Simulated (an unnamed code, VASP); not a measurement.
# TaSe2: VASP beside the unnamed code

Aim: how closely do two programs agree when they are given the same cell, functional and k mesh? The structure shown is the end of the VASP relaxation below.

Program: the unnamed code. Level of theory: plane waves, with VASP 6.6.1 beside it; single point at LDA and band structure at LDA. Results are calculated unless marked as measured.

### Step 1. Starting point

The cell holds 3 atoms: 2 Se and 1 Ta. Its edges and angles: a = 3.440 Å, b = 3.440 Å, c = 18.328 Å, α = 90.0°, β = 90.0°, γ = 59.6°. It derives from TaSe2. As first built, before any earlier steps moved the atoms: kind sheets cut from a layered crystal; sheets 1. Vacuum lies along c.

### Step 2. VASP: relaxation, LDA

This run makes the geometry at which the two programs are then compared.

Lines of VASP's logs that name or quote its potential files are left out.

INCAR

```
SYSTEM = TaSe2
PREC = Normal
ENCUT = 300
EDIFF = 1E-05
NELM = 120
ISMEAR = 0
SIGMA = 0.05
LREAL = .FALSE.
ALGO = Fast
GGA = CA
NBANDS = 16
ISPIN = 2
MAGMOM = 0.6 0.6 0.6
LMAXMIX = 4
LORBIT = 11
LWAVE = .FALSE.
LCHARG = .FALSE.
KPAR = 2
IBRION = 2
NSW = 40
ISIF = 2
EDIFFG = -0.03
POTIM = 0.4
MAXMIX = 40
IDIPOL = 3
LDIPOL = .TRUE.
DIPOL = 0.5 0.5 0.5
```

POSCAR

```
TaSe2
1.0
    3.4403539430      0.0000000000      0.0000000000
    1.7394764750      2.9682076820      0.0000000000
    0.0000000000      0.0000000000     18.3283883400
Se Ta
2 1
Direct
    0.8340000000      0.8340000000      0.5907987180
    0.8340000000      0.8340000000      0.4092012820
    0.5000000000      0.5000000000      0.5000000000
```

KPOINTS

```
Automatic mesh
0
Gamma
8 8 1
0 0 0
```

PAW data sets: Se and Ta (LDA family, release 64).

Started as:

```bash
> mpirun -np 2 vasp_std
```

Numbers of over 12 decimals in the logs are rounded to 6 here.

The program printed:

```text
[banner, memory and clock lines left out]
running    2 mpi-ranks, on    1 nodes
 distrk:  each k-point on    1 cores,    2 groups
 distr:  one band on    1 cores,    1 groups

 POSCAR found type information on POSCAR SeTa
 POSCAR found :  2 types and       3 ions
 LDA part: xc-table for (Slater(with rela. corr.)+CA(PZ))
 , standard interpolation
 POSCAR, INCAR and KPOINTS ok, starting setup
 FFT: planning ... GRIDC
 FFT: planning ... GRID_SOFT
 FFT: planning ... GRID
 WAVECAR not read
 entering main loop
       N       E                     dE             d eps       ncg     rms          rms(c)
DAV:   1     0.793245041457E+02    0.79325E+02   -0.42121E+03  1344   0.492E+02
DAV:   2    -0.157542116784E+02   -0.95079E+02   -0.87571E+02  1992   0.128E+02
DAV:   3    -0.244519912583E+02   -0.86978E+01   -0.85514E+01  1920   0.456E+01
DAV:   4    -0.246036610662E+02   -0.15167E+00   -0.15150E+00  1648   0.716E+00
DAV:   5    -0.246067938140E+02   -0.31327E-02   -0.31326E-02  1832   0.945E-01    0.165E+01
RMM:   6    -0.235635518991E+02    0.10432E+01   -0.18345E+00  1344   0.569E+00    0.774E+00
RMM:   7    -0.234441448420E+02    0.11941E+00   -0.53426E-01  1344   0.322E+00    0.254E+00
RMM:   8    -0.234506189251E+02   -0.64741E-02   -0.12137E-01  1344   0.170E+00    0.801E-01
RMM:   9    -0.234614390981E+02   -0.10820E-01   -0.13337E-02  1346   0.632E-01    0.683E-01
RMM:  10    -0.234767332835E+02   -0.15294E-01   -0.48232E-03  1347   0.341E-01    0.580E-01
RMM:  11    -0.234930434246E+02   -0.16310E-01   -0.21139E-03  1344   0.223E-01    0.498E-01
RMM:  12    -0.235097805683E+02   -0.16737E-01   -0.51309E-03  1345   0.302E-01    0.295E-01
RMM:  13    -0.235134657130E+02   -0.36851E-02   -0.11354E-03  1344   0.150E-01    0.150E-01
RMM:  14    -0.235158380129E+02   -0.23723E-02   -0.63865E-04  1344   0.102E-01    0.868E-02
RMM:  15    -0.235167950531E+02   -0.95704E-03   -0.22596E-04  1346   0.606E-02    0.537E-02
RMM:  16    -0.235172396785E+02   -0.44463E-03   -0.10135E-04  1277   0.413E-02    0.274E-02
RMM:  17    -0.235173869330E+02   -0.14725E-03   -0.29141E-05  1124   0.228E-02    0.193E-02
RMM:  18    -0.235176525389E+02   -0.26561E-03   -0.54285E-05  1222   0.288E-02    0.125E-02
RMM:  19    -0.235177521963E+02   -0.99657E-04   -0.14582E-05  1027   0.142E-02    0.542E-03
RMM:  20    -0.235178295644E+02   -0.77368E-04   -0.79460E-06   964   0.100E-02    0.305E-03
RMM:  21    -0.235179087099E+02   -0.79145E-04   -0.12600E-05   967   0.113E-02    0.244E-03
RMM:  22    -0.235179320424E+02   -0.23332E-04   -0.34782E-06   769   0.601E-03    0.133E-03
RMM:  23    -0.235179385061E+02   -0.64637E-05   -0.98177E-07   686   0.394E-03
   1 F= -.23517939E+02 E0= -.23515429E+02  d E =-.235179E+02  mag=     0.0008
 curvature:   0.00 expect dE= 0.000E+00 dE for cont linesearch  0.000E+00
 trial: gam= 0.00000 g(F)=  0.553E-02 g(S)=  0.000E+00 ort = 0.000E+00 (trialstep = 0.100E+01)
 search vector abs. value=  0.553E-02
 bond charge predicted
       N       E                     dE             d eps       ncg     rms          rms(c)
DAV:   1    -0.235211720967E+02   -0.32401E-02   -0.18246E-01  1752   0.218E+00    0.274E-01
RMM:   2    -0.235214240547E+02   -0.25196E-03   -0.73402E-03  1344   0.460E-01    0.972E-02
RMM:   3    -0.235217051114E+02   -0.28106E-03   -0.76498E-04  1344   0.168E-01    0.462E-02
RMM:   4    -0.235216565268E+02    0.48585E-04   -0.15676E-04  1351   0.756E-02    0.369E-02
RMM:   5    -0.235216897422E+02   -0.33215E-04   -0.63276E-05  1328   0.447E-02    0.182E-02
RMM:   6    -0.235217059043E+02   -0.16162E-04   -0.18566E-05  1021   0.226E-02    0.902E-03
RMM:   7    -0.235217153452E+02   -0.94409E-05   -0.12379E-05  1006   0.163E-02
   2 F= -.23521715E+02 E0= -.23519148E+02  d E =-.377684E-02  mag=     0.0032
 trial-energy change:   -0.003777  1 .order   -0.003752   -0.005528   -0.001975
 step:   1.5559(harm=  1.5559)  dis= 0.01536  next Energy=   -23.522239 (dE=-0.430E-02)
 bond charge predicted
       N       E                     dE             d eps       ncg     rms          rms(c)
DAV:   1    -0.235221037332E+02   -0.39783E-03   -0.56461E-02  1400   0.121E+00    0.152E-01
RMM:   2    -0.235222359050E+02   -0.13217E-03   -0.20906E-03  1344   0.247E-01    0.217E-02
RMM:   3    -0.235222663857E+02   -0.30481E-04   -0.22169E-04  1340   0.898E-02    0.461E-03
RMM:   4    -0.235222705362E+02   -0.41505E-05   -0.44799E-05  1189   0.403E-02
   3 F= -.23522271E+02 E0= -.23519656E+02  d E =-.433203E-02  mag=     0.0022
 curvature:  -0.78 expect dE=-0.402E-05 dE for cont linesearch -0.123E-05
 trial: gam= 0.00000 g(F)=  0.517E-05 g(S)=  0.000E+00 ort =-0.935E-04 (trialstep = 0.111E+01)
 search vector abs. value=  0.517E-05
 reached required accuracy - stopping structural energy minimisation
```

OUTCAR, selected parts (step 2):

```text
ion  position               nearest neighbor table
   1  0.834  0.834  0.591-   3 2.58   3 2.58   3 2.60
   2  0.834  0.834  0.409-   3 2.58   3 2.58   3 2.60
   3  0.500  0.500  0.500-   1 2.58   2 2.58   1 2.58   2 2.58   1 2.60   2 2.60

  LATTYP: Found a base centered orthorhombic cell.
 ALAT       =     3.4210000007
 B/A-ratio  =     1.7451037705
 C/A-ratio  =     5.3576113231

 Subroutine GETGRP returns: Found  4 space group operations
 (whereof  4 operations were pure point group operations)

The static configuration has the point symmetry C_2v.

 Found     21 irreducible k-points:

   k-points           NKPTS =     21   k-points in BZ     NKDIM =     21   number of bands    NBANDS=     16

   dimension x,y,z NGX =    16 NGY =   16 NGZ =   80
   dimension x,y,z NGXF=    32 NGYF=   32 NGZF=  160

   ENCUT  =  300.0 eV  22.05 Ry    4.70 a.u.   4.86  4.86 25.88*2*pi/ulx,y,z

   NELECT =      17.0000    total number of electrons

 k-points in reciprocal lattice and weights: Automatic mesh
   0.00000000  0.00000000  0.00000000       0.016
   0.12500000 -0.00000000  0.00000000       0.062
   0.25000000 -0.00000000  0.00000000       0.062
   0.37500000 -0.00000000  0.00000000       0.062
   0.50000000 -0.00000000  0.00000000       0.031
   0.12500000  0.12500000  0.00000000       0.031
   0.25000000  0.12500000  0.00000000       0.062
   0.37500000  0.12500000  0.00000000       0.062
   0.50000000  0.12500000  0.00000000       0.062
[...]
-0.37500000  0.37500000  0.00000000       0.031
   0.50000000  0.50000000  0.00000000       0.016

 dipolmoment           0.000000      0.000000      0.000000 electrons x Angstroem

 average (electrostatic) potential at core
       1 -66.1187       2 -66.1187       3 -44.3253

 E-fermi :  -2.2490

 spin component 1
 k-point     1 :       0.0000    0.0000    0.0000
  band No.  band energies     occupation
    ...
      4      -4.2917      1.00000
      5      -4.2191      1.00000
      6      -3.7565      1.00000
      7      -3.1558      1.00000
      8      -3.0929      1.00000
      9      -1.5225      0.00000
     10       1.0386      0.00000
     11       1.0614      0.00000
     12       1.1738      0.00000
     13       1.2549      0.00000
    ...

 k-point     2 :       0.1250   -0.0000    0.0000
  band No.  band energies     occupation
    ...
      4      -4.9117      1.00000
      5      -4.2792      1.00000
      6      -4.0898      1.00000
      7      -3.4884      1.00000
      8      -3.0672      1.00000
      9      -1.6900      0.00000
     10       0.6770      0.00000
     11       0.7933      0.00000
     12       0.9921      0.00000
     13       1.4585      0.00000
    ...

 k-point     3 :       0.2500   -0.0000    0.0000
  band No.  band energies     occupation
    ...
      5      -5.2599      1.00000
      6      -4.1349      1.00000
      7      -3.6562      1.00000
      8      -3.3750      1.00000
      9      -2.3261      0.98539
     10       0.5153      0.00000
     11       0.7079      0.00000
     12       1.0749      0.00000
     13       2.1938      0.00000
     14       3.7100      0.00000
    ...

 k-point     4 :       0.3750   -0.0000    0.0000
  band No.  band energies     occupation
    ...
      5      -6.0135      1.00000
      6      -4.6345      1.00000
      7      -3.6193      1.00000
      8      -3.2688      1.00000
      9      -2.7085      1.00000
     10       0.7494      0.00000
     11       0.9018      0.00000
     12       1.6795      0.00000
     13       2.6759      0.00000
     14       3.4909      0.00000
    ...

 k-point     5 :       0.5000   -0.0000    0.0000
  band No.  band energies     occupation
    ...
      5      -5.8570      1.00000
      6      -4.8150      1.00000
      7      -3.6824      1.00000
      8      -3.1360      1.00000
      9      -2.5658      1.00000
     10       0.9022      0.00000
     11       1.2554      0.00000
     12       1.9077      0.00000
     13       2.4768      0.00000
     14       2.8192      0.00000
    ...

 k-point     6 :       0.1250    0.1250    0.0000
  band No.  band energies     occupation
    ...
      4      -4.9501      1.00000
      5      -4.3005      1.00000
      6      -4.0367      1.00000
      7      -3.4332      1.00000
      8      -3.0919      1.00000
      9      -1.7023      0.00000
     10       0.6346      0.00000
     11       0.7974      0.00000
     12       1.0511      0.00000
     13       1.4698      0.00000
    ...

  Total       -1.2404512     -1.0941228     -0.0461919     -0.1248460      0.0000000      0.0000000
  in kB      -10.6186326     -9.3660173     -0.3954163     -1.0687188      0.0000000      0.0000000
  external PRESSURE =      -6.7933554 kB  Pullay stress =       0.0000000 kB

  energy-cutoff  :      300.00
  volume of cell :      187.16
      direct lattice vectors                 reciprocal lattice vectors
     3.440353943  0.000000000  0.000000000     0.290667767 -0.170341768  0.000000000
     1.739476475  2.968207682  0.000000000     0.000000000  0.336903649  0.000000000
     0.000000000  0.000000000 18.328388340     0.000000000  0.000000000  0.054560171

 POSITION                                       TOTAL-FORCE (eV/Angst)
 -----------------------------------------------------------------------------------
      4.31761      2.47413     10.81303         0.003930      0.002252      0.002317
      4.31761      2.47413      7.51536         0.003930      0.002252     -0.002317
      2.59466      1.48682      9.16419        -0.007861     -0.004504      0.000000
 -----------------------------------------------------------------------------------
    total drift:                               -0.001615     -0.000925     -0.000000

  FREE ENERGIE OF THE ION-ELECTRON SYSTEM (eV)
  ---------------------------------------------------
  free  energy   TOTEN  =       -23.5222705362 eV

  energy  without entropy=      -23.5170418289  energy(sigma->0) =      -23.51965618

 reached required accuracy - stopping structural energy minimisation

 vacuum level on the upper side and lower side of the slab         3.430         3.430

 total charge
# of ion       s       p       d       tot
------------------------------------------
    1        1.472   2.379   0.054   3.905
    2        1.472   2.379   0.054   3.905
    3        0.550   0.748   3.349   4.647
--------------------------------------------------
tot          3.495   5.506   3.457  12.457

 magnetization (x)
# of ion       s       p       d       tot
------------------------------------------
    1        0.000   0.000   0.000   0.000
    2        0.000   0.000   0.000   0.000
    3        0.000   0.000   0.001   0.001
--------------------------------------------------
tot          0.000   0.000   0.001   0.001

[... 6 further parts left out ...]
```

CONTCAR:

```
TaSe2
   1.00000000000000
     3.4403539429999999    0.0000000000000000    0.0000000000000000
     1.7394764750000000    2.9682076820000001    0.0000000000000000
     0.0000000000000000    0.0000000000000000   18.3283883400000001
  Se              Ta
     2     1
Direct
     0.8335419147023364    0.8335419147023364    0.5899608599902129
     0.8335419147023364    0.8335419147023364    0.4100391400097871
     0.5009161705953336    0.5009161705953336    0.5000000000000000
```

The data set Ta keeps the semicore shell frozen, which is cheaper and a little less accurate. The run keeps the 4 symmetry operations of its start, so it cannot find a distortion of lower symmetry.

(Continued in part 2 of 3.)

[Lines on the potential files, build, host, timing and source positions are cut from VASP's logs without a mark.]

[Logs are printed without paths, hosts, clocks, repeated set-up lines and the standing remarks that a program may print on its own settings, such as how far it seeks lower states.]

[Hosts, paths, dates, database ids (printed as entryN), source tags and the programs' standing remarks are cut or masked in the printed files.]
